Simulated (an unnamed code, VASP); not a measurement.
Given: the input of a run of the unnamed code on Mg3Mn.

The input input.yaml:

```yaml
crystal:
  lattice:
    - [3.15584749, 0.0, 0.0]
    - [0.0, 4.9965800087, 0.0]
    - [0.0, 0.0, 5.4054294563]
  atoms:
    - { symbol: Mn, position: [0.0, 0.0, 0.167716], spin: 4.0 }
    - { symbol: Mg, position: [0.0, 0.5, 0.842277] }
    - { symbol: Mg, position: [0.5, 0.5, 0.323852] }
    - { symbol: Mg, position: [0.5, 0.0, 0.666154] }
hamiltonian:
  xc: pbe
  pseudopotentials: { kind: paw }
magnetization:
  spin_polarized: true
kpoints:
  mp_grid: { grid: [9, 6, 5] }
scf:
  occupations: { method: fermi_dirac, width: 0.05 }
output:
  forces: true
  stress: true
  eigenvalues: true
```

Potentials or basis: unnamed-code PAW.

Run with:

```sh
$ dft run input.yaml --threads 2 --pin off --max-ram 5120MiB --backend cpu --events-out ev --progress --plain --runs-dir out
```

Problem. Set up the same calculation for VASP 6.6.1. Potentials there: VASP PAW PBE potentials, release 64 (Mn_pv, Mg).

Solution. As run (the cutoff follows the program's own potentials):

File INCAR:

```
SYSTEM = Mg3Mn
PREC = Accurate
ENCUT = 520
EDIFF = 1E-7
ISMEAR = -1
SIGMA = 0.05
LREAL = .FALSE.
LASPH = .TRUE.
NELM = 120
ALGO = Normal
ISIF = 2
LWAVE = .FALSE.
LCHARG = .FALSE.
ISPIN = 2
MAGMOM = 4 0 0 0
LORBIT = 11
LMAXMIX = 4
GGA = PE
NBANDS = 22
```

KPOINTS

```
Automatic mesh
0
G
  9 6 5
  0 0 0
```

Contents of POSCAR:

```
Mg3Mn
1.0
    3.1558474900      0.0000000000      0.0000000000
    0.0000000000      4.9965800087      0.0000000000
    0.0000000000      0.0000000000      5.4054294563
Mn Mg
1 3
Direct
    0.0000000000      0.0000000000      0.1677160000
    0.0000000000      0.5000000000      0.8422770000
    0.5000000000      0.5000000000      0.3238520000
    0.5000000000      0.0000000000      0.6661540000
```

Potentials or basis: VASP PAW PBE potentials, release 64 (Mn_pv, Mg).

Run with:

```console
$ cat potpaw_PBE.64/Mn_pv/POTCAR potpaw_PBE.64/Mg/POTCAR > POTCAR
$ mpirun -np 1 vasp_std > vasp.out
```

Both were run:

|  | VASP | unnamed code | unnamed code less VASP |
| --- | --- | --- | --- |
| gap on the k mesh at the Fermi level (eV) | none | none | - |
| pressure (GPa) | -2.4 | -2.3 | +0.10 |
| largest component of the traceless stress (GPa) | 0.14 | 0.13 | -0.010 |
| rms of the force components (eV/Å) | 0.022 | 0.023 | +0.0009 |
| net moment per atom (μB) | 0.96 | 0.96 | +0.001 |
| size of the moment on the site where the two differ most (μB) | 3.81 | 3.94 | +0.131 |

Site moments also hang on the region over which each program counts them. Atom by atom the forces differ by 0.001 eV/Å (rms over components). A gap of «none» marks a metal or a gap that the smearing closes. The functional is the same, so the differences come from potentials, cutoffs and numerics. The two sets of potentials don't hold the same shells in valence.

How long it took:

|  | unnamed code | VASP |
| --- | --- | --- |
| wall time | 31 s | not given |
| run on | 2 threads | 1 core |
| processor | Intel Xeon at 2.5 GHz (Skylake/Cascade Lake) | AMD EPYC 9R45 (Zen 5) |
| launch command | `dft run input.yaml --threads 2 --pin off --max-ram 5120MiB --backend cpu --events-out ev --progress --plain --runs-dir out` | `mpirun -np 1 vasp_std > vasp.out` |

Each run was timed once on a shared host, so it is rough. A time includes anything else that the run computed. The unnamed code was a development build.
